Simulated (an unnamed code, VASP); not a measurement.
# WS2 (Tungstenite) in two plane-wave programs, part 3 of 3

Aim: how closely do two programs agree when they are given the same cell, functional and k mesh? The cell is taken from a series of runs on this material, whose earlier steps may have relaxed, scaled, displaced or heated it; both programs get it as it stands.

VASP 6.6.1 and the unnamed code.

So far: The structure; the unnamed code: zone-centre phonons, LDA; VASP: zone-centre phonons, LDA.

### 3. VASP: zone-centre phonons, LDA (continued)

Level of this step: LDA, no spin polarisation; plane waves and PAW (W, S) (VASP).

Numbers of over 12 decimals in the logs are rounded to 6 here.

OUTCAR, selected parts (step 3):

```text
ion  position               nearest neighbor table
   1  0.333  0.667  0.250-   4 2.39   6 2.39   4 2.39   6 2.39   4 2.39   6 2.39
   2  0.667  0.333  0.750-   3 2.39   5 2.39   3 2.39   5 2.39   3 2.39   5 2.39
   3  0.333  0.667  0.621-   2 2.39   2 2.39   2 2.39
   4  0.667  0.333  0.121-   1 2.39   1 2.39   1 2.39
   5  0.333  0.667  0.879-   2 2.39   2 2.39   2 2.39
   6  0.667  0.333  0.379-   1 2.39   1 2.39   1 2.39

  LATTYP: Found a hexagonal cell.
 ALAT       =     3.1267237644
 C/A-ratio  =     3.8925995787

 Subroutine GETGRP returns: Found 24 space group operations
 (whereof 12 operations were pure point group operations)

The static configuration has the point symmetry D_3d.
 The point group associated with its full space group is D_6h.

 Found     14 irreducible k-points:

   k-points           NKPTS =     14   k-points in BZ     NKDIM =     14   number of bands    NBANDS=     24

   dimension x,y,z NGX =    28 NGY =   28 NGZ =   98
   dimension x,y,z NGXF=    56 NGYF=   56 NGZF=  196

   ENCUT  =  600.0 eV  44.10 Ry    6.64 a.u.   6.24  6.24 24.31*2*pi/ulx,y,z

   NELECT =      36.0000    total number of electrons

 k-points in reciprocal lattice and weights: Automatic mesh
   0.00000000  0.00000000  0.00000000       0.014
   0.16666667 -0.00000000  0.00000000       0.083
   0.33333333  0.00000000  0.00000000       0.083
   0.50000000 -0.00000000  0.00000000       0.042
   0.16666667  0.16666667  0.00000000       0.083
   0.33333333  0.16666667  0.00000000       0.167
   0.33333333  0.33333333  0.00000000       0.028
   0.00000000  0.00000000  0.50000000       0.014
   0.16666667 -0.00000000  0.50000000       0.083
[...]
0.33333333  0.16666667  0.50000000       0.167
   0.33333333  0.33333333  0.50000000       0.028

 average (electrostatic) potential at core
       1 -39.8825       2 -39.8825       3 -85.8633       4 -85.8633       5 -85.8633
       6 -85.8633

  Total       -0.3588246     -0.3588246     -0.5543353      0.0000000      0.0000000      0.0000000
  in kB       -5.5789678     -5.5789678     -8.6187483      0.0000000      0.0000000      0.0000000
  external PRESSURE =      -6.5922280 kB  Pullay stress =       0.0000000 kB

  energy-cutoff  :      600.00
  volume of cell :      103.05
      direct lattice vectors                 reciprocal lattice vectors
     3.126723764  0.000000000  0.000000000     0.319823584  0.184650232  0.000000000
    -1.563361882  2.707822211  0.000000000     0.000000000  0.369300464  0.000000000
     0.000000000  0.000000000 12.171083608     0.000000000  0.000000000  0.082161953

 POSITION                                       TOTAL-FORCE (eV/Angst)
 -----------------------------------------------------------------------------------
      0.00000      1.80521      3.04277        -0.000000      0.000000      0.000000
      1.56336      0.90261      9.12831         0.000000      0.000000     -0.000000
      0.00000      1.80521      7.56296        -0.000000     -0.000000      0.084233
      1.56336      0.90261      1.47742         0.000000      0.000000      0.084233
      0.00000      1.80521     10.69367         0.000000     -0.000000     -0.084233
[...]
2     0.00000     0.39246     0.00000
    3    -0.00000     0.00000     0.27767

 Eigenvectors and eigenvalues of the dynamical matrix
 ----------------------------------------------------

   1 f  =   13.245475 THz    83.223775 2PiTHz  441.821494 cm-1    54.778859 meV
             X         Y         Z           dx          dy          dz
      0.000000  1.805215  3.042771    -0.000000   -0.000000   -0.353197
      1.563362  0.902607  9.128313    -0.000000   -0.000000    0.353197
      0.000000  1.805215  7.562957     0.000000    0.000000   -0.433158
      1.563362  0.902607  1.477416     0.000000   -0.000000    0.433158
      0.000000  1.805215 10.693668     0.000000    0.000000   -0.433158
      1.563362  0.902607  4.608126     0.000000   -0.000000    0.433158

   2 f  =   13.109970 THz    82.372372 2PiTHz  437.301531 cm-1    54.218455 meV
             X         Y         Z           dx          dy          dz
      0.000000  1.805215  3.042771     0.000000    0.000000    0.359566
      1.563362  0.902607  9.128313    -0.000000   -0.000000    0.359566
      0.000000  1.805215  7.562957     0.000000    0.000000   -0.430530
      1.563362  0.902607  1.477416    -0.000000   -0.000000   -0.430530
      0.000000  1.805215 10.693668     0.000000    0.000000   -0.430530
      1.563362  0.902607  4.608126    -0.000000   -0.000000   -0.430530

   3 f  =   12.759261 THz    80.168803 2PiTHz  425.603144 cm-1    52.768041 meV
             X         Y         Z           dx          dy          dz
      0.000000  1.805215  3.042771     0.000000    0.000000   -0.000000
      1.563362  0.902607  9.128313    -0.000000    0.000000   -0.000000
      0.000000  1.805215  7.562957     0.000000   -0.000000   -0.500000
      1.563362  0.902607  1.477416    -0.000000   -0.000000   -0.500000
      0.000000  1.805215 10.693668     0.000000   -0.000000    0.500000
      1.563362  0.902607  4.608126    -0.000000   -0.000000    0.500000

   4 f  =   12.648284 THz    79.471512 2PiTHz  421.901340 cm-1    52.309076 meV
             X         Y         Z           dx          dy          dz
      0.000000  1.805215  3.042771     0.000000    0.000000   -0.000000
      1.563362  0.902607  9.128313     0.000000   -0.000000   -0.000000
      0.000000  1.805215  7.562957    -0.000000    0.000000    0.500000
      1.563362  0.902607  1.477416    -0.000000   -0.000000   -0.500000
      0.000000  1.805215 10.693668    -0.000000    0.000000   -0.500000
      1.563362  0.902607  4.608126    -0.000000   -0.000000    0.500000

   5 f  =   10.748348 THz    67.533860 2PiTHz  358.526285 cm-1    44.451574 meV
             X         Y         Z           dx          dy          dz
      0.000000  1.805215  3.042771     0.000000    0.357102   -0.000000
      1.563362  0.902607  9.128313    -0.000000   -0.357102   -0.000000
      0.000000  1.805215  7.562957     0.000000    0.431554    0.000000
      1.563362  0.902607  1.477416    -0.000000   -0.431554    0.000000
      0.000000  1.805215 10.693668     0.000000    0.431554    0.000000
      1.563362  0.902607  4.608126    -0.000000   -0.431554   -0.000000

   6 f  =   10.748348 THz    67.533860 2PiTHz  358.526285 cm-1    44.451574 meV
             X         Y         Z           dx          dy          dz
      0.000000  1.805215  3.042771    -0.357102    0.000000    0.000000
      1.563362  0.902607  9.128313     0.357102   -0.000000    0.000000
      0.000000  1.805215  7.562957    -0.431554    0.000000   -0.000000
      1.563362  0.902607  1.477416     0.431554   -0.000000   -0.000000
      0.000000  1.805215 10.693668    -0.431554    0.000000    0.000000
      1.563362  0.902607  4.608126     0.431554   -0.000000    0.000000

   7 f  =   10.744001 THz    67.506551 2PiTHz  358.381306 cm-1    44.433599 meV
             X         Y         Z           dx          dy          dz
      0.000000  1.805215  3.042771    -0.000001   -0.359597    0.000000
      1.563362  0.902607  9.128313    -0.000001   -0.359597   -0.000000
      0.000000  1.805215  7.562957     0.000002    0.430517    0.000000
      1.563362  0.902607  1.477416     0.000002    0.430517    0.000000
      0.000000  1.805215 10.693668     0.000002    0.430517    0.000000
      1.563362  0.902607  4.608126     0.000002    0.430517    0.000000

   8 f  =   10.744001 THz    67.506551 2PiTHz  358.381306 cm-1    44.433599 meV
             X         Y         Z           dx          dy          dz
      0.000000  1.805215  3.042771     0.359597   -0.000001   -0.000000
      1.563362  0.902607  9.128313     0.359597   -0.000001    0.000000
      0.000000  1.805215  7.562957    -0.430517    0.000002   -0.000000
      1.563362  0.902607  1.477416    -0.430517    0.000002    0.000000
      0.000000  1.805215 10.693668    -0.430517    0.000002    0.000000
      1.563362  0.902607  4.608126    -0.430517    0.000002   -0.000000

   9 f  =    9.019853 THz    56.673409 2PiTHz  300.869919 cm-1    37.303099 meV
             X         Y         Z           dx          dy          dz
      0.000000  1.805215  3.042771    -0.000000    0.000000    0.000000
      1.563362  0.902607  9.128313    -0.000000    0.000000    0.000000
      0.000000  1.805215  7.562957     0.000004   -0.500000    0.000000
      1.563362  0.902607  1.477416     0.000004   -0.500000    0.000000
      0.000000  1.805215 10.693668    -0.000004    0.500000    0.000000
      1.563362  0.902607  4.608126    -0.000004    0.500000    0.000000

  10 f  =    9.019853 THz    56.673409 2PiTHz  300.869919 cm-1    37.303099 meV
             X         Y         Z           dx          dy          dz
      0.000000  1.805215  3.042771     0.000000   -0.000000   -0.000000
      1.563362  0.902607  9.128313    -0.000000    0.000000   -0.000000
      0.000000  1.805215  7.562957     0.500000    0.000004    0.000000
      1.563362  0.902607  1.477416     0.500000    0.000004    0.000000
      0.000000  1.805215 10.693668    -0.500000   -0.000004    0.000000
      1.563362  0.902607  4.608126    -0.500000   -0.000004   -0.000000

  11 f  =    8.931262 THz    56.116777 2PiTHz  297.914847 cm-1    36.936717 meV
             X         Y         Z           dx          dy          dz
      0.000000  1.805215  3.042771     0.000000    0.000000   -0.000000
      1.563362  0.902607  9.128313    -0.000000    0.000000   -0.000000
      0.000000  1.805215  7.562957     0.000015   -0.500000    0.000000
      1.563362  0.902607  1.477416    -0.000015    0.500000    0.000000
      0.000000  1.805215 10.693668    -0.000015    0.500000    0.000000
      1.563362  0.902607  4.608126     0.000015   -0.500000   -0.000000

  12 f  =    8.931262 THz    56.116777 2PiTHz  297.914847 cm-1    36.936717 meV
             X         Y         Z           dx          dy          dz
      0.000000  1.805215  3.042771     0.000000    0.000000    0.000000
      1.563362  0.902607  9.128313    -0.000000    0.000000    0.000000
      0.000000  1.805215  7.562957     0.500000    0.000015   -0.000000
      1.563362  0.902607  1.477416    -0.500000   -0.000015   -0.000000
      0.000000  1.805215 10.693668    -0.500000   -0.000015    0.000000
      1.563362  0.902607  4.608126     0.500000    0.000015    0.000000

  13 f  =    1.281749 THz     8.053465 2PiTHz   42.754535 cm-1     5.300884 meV
             X         Y         Z           dx          dy          dz
      0.000000  1.805215  3.042771     0.000000    0.000000    0.612578
      1.563362  0.902607  9.128313    -0.000000   -0.000000   -0.612578
      0.000000  1.805215  7.562957    -0.000000   -0.000000   -0.249748
      1.563362  0.902607  1.477416     0.000000    0.000000    0.249748
      0.000000  1.805215 10.693668    -0.000000   -0.000000   -0.249748
      1.563362  0.902607  4.608126     0.000000    0.000000    0.249748
    [... 43 further lines ...]
      0.000000  1.805215 10.693668     0.000000   -0.000000    0.254252
      1.563362  0.902607  4.608126     0.000000   -0.000000    0.254252

 MACROSCOPIC STATIC DIELECTRIC TENSOR IONIC CONTRIBUTION
 ------------------------------------------------------
           0.096351     0.000000     0.000000
           0.000000     0.096351     0.000000
           0.000000     0.000000     0.032396
 ------------------------------------------------------

 ELASTIC MODULI CONTR FROM IONIC RELAXATION (kBar)
 Direction    XX          YY          ZZ          XY          YZ          ZX
 --------------------------------------------------------------------------------
 XX        -525.2877   -347.9058  -1129.9628      0.0000     -0.0000      0.0000
 YY        -347.9058   -525.2877  -1129.9628     -0.0000     -0.0000     -0.0000
 ZZ       -1129.9628  -1129.9628  -2924.4741      0.0000      0.0000     -0.0000
 XY           0.0000     -0.0000      0.0000    -88.6909     -0.0000      0.0000
 YZ           0.0000     -0.0000      0.0000     -0.0000  -1541.7011     -0.0000
 ZX           0.0000     -0.0000     -0.0000      0.0000     -0.0000  -1289.8448
 --------------------------------------------------------------------------------

 PIEZOELECTRIC TENSOR IONIC CONTR  for field in x, y, z        (C/m^2)
          XX          YY          ZZ          XY          YZ          ZX
  --------------------------------------------------------------------------------
  x    -0.00000     0.00000    -0.00000    -0.00000    -0.00000    -0.00000
  y     0.00000    -0.00000     0.00000    -0.00000     0.00000    -0.00000
  z    -0.00000    -0.00000    -0.00000    -0.00000    -0.00000    -0.00000
```

This run has no spin polarisation, so a moment on W, if there is one, isn't seen. The dielectric response converges more slowly with the mesh than energies do, so tensor and charges may still move on a finer one. The data set W keeps the semicore shell frozen, which is cheaper and a little less accurate.

### 4. Differences

Known differences besides the potentials themselves: fixed occupations in the unnamed code, narrow Gaussian smearing in VASP; VASP's response is taken on the typed mesh, the unnamed code refines its own for the field response alone; the data sets hold 52 valence electrons in the unnamed code (on its default PAW (the set named soft_2) files) and 36 in VASP; the cutoff is 260 eV in the unnamed code and 600 eV in VASP; VASP's log shows a relativistic correction to its local exchange, the unnamed code's none; the unnamed code's log warns that its cutoff lies below the recommended one. Total energies have different zeros and are not compared.

The two programs side by side:

| quantity | unnamed code | VASP | difference |
| --- | --- | --- | --- |
| ε∞ xx | 14.05 | 14.59 | -3.69 % |
| ε∞ yy | 14.05 | 14.59 | -3.69 % |
| ε∞ zz | 6.79 | 6.85 | -0.97 % |
| Born charge of W1 (mean of the diagonal) (e) | -0.65 | -0.71 | +0.05 |
| Born charge of S3 (mean of the diagonal) (e) | 0.33 | 0.35 | -0.03 |
| optical mode 1 to 2 (cm⁻¹) | 28.3 | 28.2 | +0.1 |
| optical mode 3 (cm⁻¹) | 44.7 | 42.8 | +2.0 |
| optical mode 4 to 5 (cm⁻¹) | 295.3 | 297.9 | -0.88 % |
| optical mode 6 to 7 (cm⁻¹) | 297.8 | 300.9 | -1.03 % |
| optical mode 8 to 11 (cm⁻¹) | 355.2 | 358.4 | -0.89 % |
| optical mode 12 (cm⁻¹) | 416.9 | 421.9 | -1.19 % |
| optical mode 13 (cm⁻¹) | 420.9 | 425.6 | -1.10 % |
| optical mode 14 (cm⁻¹) | 435.1 | 437.3 | -0.51 % |
| optical mode 15 (cm⁻¹) | 438.6 | 441.8 | -0.72 % |

Modes are paired by rising frequency, not by their patterns, so a pair may set unlike modes beside each other; they are those without the splitting of longitudinal modes.

### 5. Outcome

```json
{
 "r.m.s. difference of the optical zone-centre modes, each program's sorted by frequency (zone-centre phonons, LDA)": "3.1 cm⁻¹",
 "difference in ε∞ xx (zone-centre phonons, LDA)": "-3.7 %"
}
```

What this shows: The r.m.s. difference of the optical zone-centre modes, each program's sorted by frequency is 3.1 cm⁻¹ (zone-centre phonons, LDA). The data sets hold unlike numbers of valence electrons (52 in the unnamed code and 36 in VASP), so part of the differences may come from the potentials. Among the rows given in per cent, the largest difference of the zone-centre phonons, LDA pair is in ε∞ xx, -3.7 %. Such differences can come from data sets, numerical settings and the points named under the comparisons, not from the functional's error against experiment.

Measured cost of the runs behind these results (LDA, WS2, 6 atoms, k-mesh 6×6×2), on shared hosts:

| program | run | cutoff | hardware | wall time |
| --- | --- | --- | --- | --- |
| VASP | DFPT phonons and dielectric response | 600 eV | 2 MPI ranks of Intel Xeon Platinum 8375C at 2.90GHz (Ice Lake) | not given |
| unnamed code | DFPT phonons | 260 eV | 8 threads of Arm Neoverse N1 | 36 s |

[Lines on the potential files, build, host, timing and source positions are cut from VASP's logs without a mark.]

[Logs are printed without paths, hosts, clocks, repeated set-up lines and the standing remarks that a program may print on its own settings, such as how far it seeks lower states.]

[Hosts, paths, dates, database ids (printed as entryN), source tags and the programs' standing remarks are cut or masked in the printed files.]

[VASP runs that did not converge can be left out without a line of their own.]
